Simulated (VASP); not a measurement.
# CuPd3 (I4/mmm) in VASP: single point with LDA

Aim: the single point of CuPd3 with LDA.

All numbers are computed with VASP 6.6.1; they aren't measurements. Logs are shortened: lines on timing, memory, paths and dates and some standing lists are left out, and cuts for length are marked.

## 1. The cell of the first run

It takes space group I4/mmm (No. 139, tetragonal). Conventional cell: a = 4.077 Å, b = 4.077 Å, c = 7.902 Å, α = 90.00°, β = 90.00°, γ = 90.00°. Cu (site symmetry 4/mmm) has 12 Pd at 2.84 to 2.88 Å within 3.7 Å. Pd (site symmetry -4m2) has 4 Cu at 2.84 Å and 8 Pd at 2.84 to 2.88 Å within 3.7 Å. Pd (site symmetry 4/mmm) has 8 Pd at 2.84 Å and 4 Cu at 2.88 Å within 3.7 Å.

## 2. Single point, LDA (strained)

INCAR

```
SYSTEM = CuPd3
PREC = Accurate ; ENCUT = 520
EDIFF = 1E-7 ; ISMEAR = 0
SIGMA = 0.1 ; LREAL = .False.
LASPH = .True. ; NELM = 100
ALGO = Normal ; ISIF = 2
LWAVE = .False. ; LCHARG = .False.
NBANDS = 28
```

KPOINTS

```
Automatic mesh
0
Gamma
  16 16 16
  0 0 0
```

POSCAR

```
CuPd3
1.0
   -2.0386342881      2.0386342881      3.9511840811
    2.0386342881     -2.0386342881      3.9511840811
    2.0386342881      2.0386342881     -3.9511840811
Cu Pd
1 3
Direct
    0.0000000000      0.0000000000      0.0000000000
    0.7500000000      0.2500000000      0.5000000000
    0.2500000000      0.7500000000      0.5000000000
    0.5000000000      0.5000000000      0.0000000000
```

Potentials or basis: VASP PAW LDA potentials, release 64 (Cu, Pd).

The run is started by

```
$ cat potpaw_LDA.64/Cu/POTCAR potpaw_LDA.64/Pd/POTCAR > POTCAR
$ mpirun -np 1 vasp_std > vasp.out
```

OUTCAR:

```text
SYSTEM = CuPd3
   PREC = Accurate
   ENCUT = 520
   EDIFF = 1E-7
   ISMEAR = 0
   LREAL = .False.
   LASPH = .True.
   NELM = 100
   ISIF = 2

 ion  position               nearest neighbor table
   1  0.000  0.000  0.000-   2 2.84   3 2.84   2 2.84   3 2.84   2 2.84   3 2.84   2 2.84   3 2.84
                             4 2.88   4 2.88   4 2.88   4 2.88
   2  0.750  0.250  0.500-   4 2.84   1 2.84   1 2.84   4 2.84   1 2.84   4 2.84   4 2.84   1 2.84
                             3 2.88   3 2.88   3 2.88   3 2.88
   3  0.250  0.750  0.500-   1 2.84   4 2.84   1 2.84   4 2.84   1 2.84   4 2.84   1 2.84   4 2.84
                             2 2.88   2 2.88   2 2.88   2 2.88
   4  0.500  0.500  0.000-   3 2.84   2 2.84   2 2.84   3 2.84   2 2.84   3 2.84   3 2.84   2 2.84
                             1 2.88   1 2.88   1 2.88   1 2.88

  LATTYP: Found a body centered tetragonal cell.
 ALAT       =     4.0772685762
 C/A-ratio  =     1.9381524701

  Lattice vectors:

 A1 = (  -2.0386342881,   2.0386342881,   3.9511840811)
 A2 = (   2.0386342881,  -2.0386342881,   3.9511840811)
 A3 = (   2.0386342881,   2.0386342881,  -3.9511840811)

Analysis of symmetry for initial positions (statically):
=====================================================================
 Subroutine PRICEL returns:
 Original cell was already a primitive cell.

 Routine SETGRP: Setting up the symmetry group for a
 body centered tetragonal supercell.

 Subroutine GETGRP returns: Found 16 space group operations
 (whereof 16 operations were pure point group operations)
 out of a pool of 16 trial point group operations.

The static configuration has the point symmetry D_4h.

Analysis of symmetry for dynamics (positions and initial velocities):
=====================================================================
 Subroutine PRICEL returns:
 Original cell was already a primitive cell.

 Routine SETGRP: Setting up the symmetry group for a
 body centered tetragonal supercell.

 Subroutine GETGRP returns: Found 16 space group operations
 (whereof 16 operations were pure point group operations)
 out of a pool of 16 trial point group operations.

The dynamic configuration has the point symmetry D_4h.

 Subroutine INISYM returns: Found 16 space group operations
 (whereof 16 operations are pure point group operations),
 and found     1 'primitive' translations

----------------------------------------------------------------------------------------

                                     Primitive cell

  volume of cell :      65.6850

  direct lattice vectors                    reciprocal lattice vectors
    -2.038634288  2.038634288  3.951184081     0.000000000  0.245262234  0.126544345
     2.038634288 -2.038634288  3.951184081     0.245262234  0.000000000  0.126544345
     2.038634288  2.038634288 -3.951184081     0.245262234  0.245262234  0.000000000

  length of vectors
     4.891207945  4.891207945  4.891207945     0.275983758  0.275983758  0.346853178

  position of ions in fractional coordinates (direct lattice)
     0.000000000  0.000000000  0.000000000
     0.750000000  0.250000000  0.500000000
     0.250000000  0.750000000  0.500000000
     0.500000000  0.500000000  0.000000000

  ion indices of the primitive-cell ions
   primitive index   ion index
                 1           1
                 2           2
                 3           3
                 4           4

----------------------------------------------------------------------------------------

 KPOINTS: Automatic mesh

Automatic generation of k-mesh.
 Grid dimensions read from file:
 generate k-points for:   16   16   16

 Generating k-lattice:

  Cartesian coordinates                     Fractional coordinates (reciprocal lattice)
     0.000000000  0.015328890  0.007909022     0.062500000  0.000000000 -0.000000000
     0.015328890  0.000000000  0.007909022     0.000000000  0.062500000 -0.000000000
     0.015328890  0.015328890  0.000000000     0.000000000  0.000000000  0.062500000

  Length of vectors
     0.017248985  0.017248985  0.021678324

  Shift w.r.t. Gamma in fractional coordinates (k-lattice)
     0.000000000  0.000000000  0.000000000

 Subroutine IBZKPT returns following result:
 ===========================================

 Found    349 irreducible k-points:

 Following reciprocal coordinates:
            Coordinates               Weight
  0.000000  0.000000  0.000000      1.000000
  0.062500  0.000000  0.000000      8.000000
  0.125000  0.000000  0.000000      8.000000
  0.187500  0.000000  0.000000      8.000000
  0.250000  0.000000  0.000000      8.000000
  0.312500  0.000000  0.000000      8.000000
[... 16 lines left out ...]
 -0.125000  0.062500  0.000000     16.000000
 -0.062500  0.062500  0.000000      4.000000
 [... further k-points ...]
   k-points           NKPTS =    349   k-points in BZ     NKDIM =    349   number of bands    NBANDS=     28
   number of dos      NEDOS =    301   number of ions     NIONS =      4
   total plane-waves  NPLWV =  46656
   dimension x,y,z NGX =    36 NGY =   36 NGZ =   36
   dimension x,y,z NGXF=    72 NGYF=   72 NGZF=   72
   ions per type =               1   3
   NGX,Y,Z   is equivalent  to a cutoff of  12.24, 12.24, 12.24 a.u.
   NGXF,Y,Z  is equivalent  to a cutoff of  24.47, 24.47, 24.47 a.u.
 SYSTEM =  CuPd3
   PREC   = accura    normal or accurate (medium, high low for compatibility)
   ISTART =      0    job   : 0-new  1-cont  2-samecut
   ICHARG =      2    charge: 1-file 2-atom 10-const
   ISPIN  =      1    spin polarized calculation?
   LNONCOLLINEAR =      F non collinear calculations
   LSORBIT =      F    spin-orbit coupling
   LASPH  =      T    aspherical Exc in radial PAW
   ENCUT  =  520.0 eV  38.22 Ry    6.18 a.u.   9.09  9.09  9.09*2*pi/ulx,y,z
   NELM   =    100;   NELMIN=  2; NELMDL= -5     # of ELM steps
   EDIFF  = 0.1E-06   stopping-criterion for ELM
   LREAL  =      F    real-space projection
   EDIFFG = 0.1E-05   stopping-criterion for IOM
   NSW    =      0    number of steps for IOM
   IBRION =     -1    ionic relax: 0-MD 1-quasi-New 2-CG
   NFREE  =      0    steps in history (QN), initial steepest desc. (CG)
   ISIF   =      2    stress and relaxation
   ISYM   =      2    0-nonsym 1-usesym 2-fastsym
   POTIM  = 0.5000    time-step for ionic-motion
   TEBEG  =    0.0;   TEEND  =   0.0 temperature during run
   PSTRESS=    0.0 pullay stress
   NELECT =      41.0000    total number of electrons
   NUPDOWN=      -1.0000    fix difference up-down
   EMIN   =  10.00;   EMAX   =-10.00  energy-range for DOS
   EFERMI =   0.00;   METHOD = LEGACY
   ISMEAR =     0;   SIGMA  =   0.10  broadening in eV -4-tet -1-fermi 0-gaus
   EFERMI_NEDOS =   21; number of points for ismear=-14 and -15
   IALGO  =     38    algorithm
   IMIX   =      4    mixing-type and parameters
     AMIX     =   0.40;   BMIX     =  1.00
     AMIX_MAG =   1.60;   BMIX_MAG =  1.00
  volume/ion in A,a.u.               =      16.42       110.82
  Fermi-wavevector in a.u.,A,eV,Ry     =   1.399096  2.643908 26.632987  1.957469
  Thomas-Fermi vector in A             =   2.522189
   LORBIT       =      0    0 simple, 1 ext, 2 COOP (PROOUT), +10 PAW based schemes
   GGA     = CA    functional components
   LHFCALC =     F    Hartree Fock is set to
   AEXX    =    0.0000 exact exchange contribution
   IVDW    =     0    specifies the selected vdW correction
   LEPSILON=     F    determine dielectric tensor
   LRPA    =     F    only Hartree local field effects (RPA)
 non-spin polarized calculation
 Gauss-broadening in eV      SIGMA  =   0.10
  energy-cutoff  :      520.00
  volume of cell :       65.68
 maximum number of plane-waves:      1798
   NGX = 19   NGY = 19   NGZ = 19

 number of electron      41.0000004 magnetization

 Free energy of the ion-electron system (eV)
  ---------------------------------------------------
  ext. energy  EPLUGINS =         0.00000000
  ---------------------------------------------------
  free energy    TOTEN  =       -23.26653305 eV

  energy without entropy =      -23.22756515  energy(sigma->0) =      -23.24704910

 E-fermi :   6.6777     XC(G=0): -12.4819

 val. band max:        6.6765108106   @ k =  -0.2500  -0.4375   0.2500
 cond. band min:       6.6785648469   @ k =   0.1875   0.1250   0.0625
 fundamental gap:      0.0020540362
 Fermi energy:         6.6776790121

 k-point     1 :       0.0000    0.0000    0.0000
  band No.  band energies     occupation
      1       0.2228      2.00000
      2       2.6086      2.00000
      3       2.8504      2.00000
      4       3.1820      2.00000
      5       3.8088      2.00000
      6       3.8981      2.00000
[... 20 lines left out ...]
     27      14.3294      0.00000
     28      15.9826      0.00000

 k-point     2 :       0.0625    0.0000    0.0000
  band No.  band energies     occupation
      1       0.2745      2.00000
      2       2.6330      2.00000
      3       2.8722      2.00000
      4       3.1970      2.00000
      5       3.7808      2.00000
      6       3.8398      2.00000
[... 20 lines left out ...]
     27      14.7029      0.00000
     28      16.0525      0.00000

 k-point     3 :       0.1250    0.0000    0.0000
  band No.  band energies     occupation
      1       0.4280      2.00000
      2       2.7043      2.00000
      3       2.9369      2.00000
      4       3.2372      2.00000
      5       3.6775      2.00000
      6       3.7420      2.00000
[... 20 lines left out ...]
     27      15.2553      0.00000
     28      16.2306      0.00000

 k-point     4 :       0.1875    0.0000    0.0000
  band No.  band energies     occupation
      1       0.6778      2.00000
      2       2.8163      2.00000
      3       3.0428      2.00000
      4       3.2853      2.00000
      5       3.6025      2.00000
      6       3.6540      2.00000
[... 20 lines left out ...]
     27      15.8925      0.00000
     28      16.4748      0.00000

 k-point     5 :       0.2500    0.0000    0.0000
  band No.  band energies     occupation
      1       1.0140      2.00000
      2       2.9559      2.00000
      3       3.1865      2.00000
      4       3.3217      2.00000
      5       3.5876      2.00000
      6       3.6034      2.00000
[... 20 lines left out ...]
     27      16.4923      0.00000
     28      16.7586      0.00000

 k-point     6 :       0.3125    0.0000    0.0000
  band No.  band energies     occupation
      1       1.4206      2.00000
      2       3.0982      2.00000
      3       3.3609      2.00000
      4       3.3716      2.00000
      5       3.5468      2.00000
      6       3.6279      2.00000
[... 463 lines left out ...]
      5       3.6476      2.00000
      6       3.6554      2.00000
[... 20 lines left out ...]
     27      16.0915      0.00000
     28      16.3100      0.00000

 k-point    22 :      -0.1875    0.0625    0.0000
  band No.  band energies     occupation
      1       0.6649      2.00000
      2       2.8244      2.00000
      3       3.0479      2.00000
      4       3.3428      2.00000
      5       3.6381      2.00000
      6       3.7343      2.00000
[... 20 lines left out ...]
     27      15.7905      0.00000
     28      16.3349      0.00000

 k-point    23 :      -0.1250    0.0625    0.0000
  band No.  band energies     occupation
      1       0.4360      2.00000
      2       2.7194      2.00000
      3       2.9465      2.00000
      4       3.2828      2.00000
      5       3.7258      2.00000
      6       3.8111      2.00000
[... 20 lines left out ...]
     27      15.4858      0.00000
     28      16.1376      0.00000

 k-point    24 :      -0.0625    0.0625    0.0000
  band No.  band energies     occupation
      1       0.3044      2.00000
      2       2.6538      2.00000
      3       2.8874      2.00000
      4       3.2269      2.00000
      5       3.8172      2.00000
      6       3.8311      2.00000
[... 20 lines left out ...]
     27      15.0745      0.00000
     28      16.0185      0.00000

 [... further k-points ...]

------------------------ aborting loop because EDIFF is reached ----------------------------------------

  FORCE on cell =-STRESS in cart. coord.  units (eV):
  Direction    XX          YY          ZZ          XY          YZ          ZX
  --------------------------------------------------------------------------------------
  -------------------------------------------------------------------------------------
  Total      -10.4767941    -10.4767941     -9.7948960      0.0000000      0.0000000      0.0000000
  in kB     -255.5483536   -255.5483536   -238.9156001      0.0000000      0.0000000      0.0000000
  external PRESSURE =    -250.0041025 kB  Pullay stress =       0.0000000 kB

 VOLUME and BASIS-vectors are now :
 -----------------------------------------------------------------------------
  energy-cutoff  :      520.00
  volume of cell :       65.68
      direct lattice vectors                 reciprocal lattice vectors
    -2.038634288  2.038634288  3.951184081     0.000000000  0.245262234  0.126544345
     2.038634288 -2.038634288  3.951184081     0.245262234  0.000000000  0.126544345
     2.038634288  2.038634288 -3.951184081     0.245262234  0.245262234  0.000000000

 POSITION                                       TOTAL-FORCE (eV/Angst)
 -----------------------------------------------------------------------------------
      0.00000      0.00000      0.00000        -0.000000     -0.000000     -0.000000
      0.00000      2.03863      1.97559        -0.000000      0.000000      0.000000
      2.03863      0.00000      1.97559         0.000000     -0.000000     -0.000000
      0.00000      0.00000      3.95118        -0.000000     -0.000000     -0.000000
 -----------------------------------------------------------------------------------
    total drift:                               -0.000000      0.000000      0.000000

  FREE ENERGIE OF THE ION-ELECTRON SYSTEM (eV)
  ---------------------------------------------------
  free  energy   TOTEN  =       -23.2665330469 eV

  energy  without entropy=      -23.2275651520  energy(sigma->0) =      -23.24704910
```

Wall time 8.4 min (1 thread of AMD EPYC 9R45 (Zen 5), shared host); peak memory 0.59 GiB.

What came out:

| Quantity | Value |
| --- | --- |
| Free energy | -23.2665 eV |
| Pressure | -25.0 GPa |
| Band gap on the k mesh | zero (an odd number of electrons rules out a gap without spin polarisation) |

Stress tensor (GPa, compression positive):
```
-25.55   0.00   0.00
  0.00 -25.55   0.00
  0.00   0.00 -23.89
```

Caveat: the cell differs from its parent crystal (strained); the cell stands under tension.
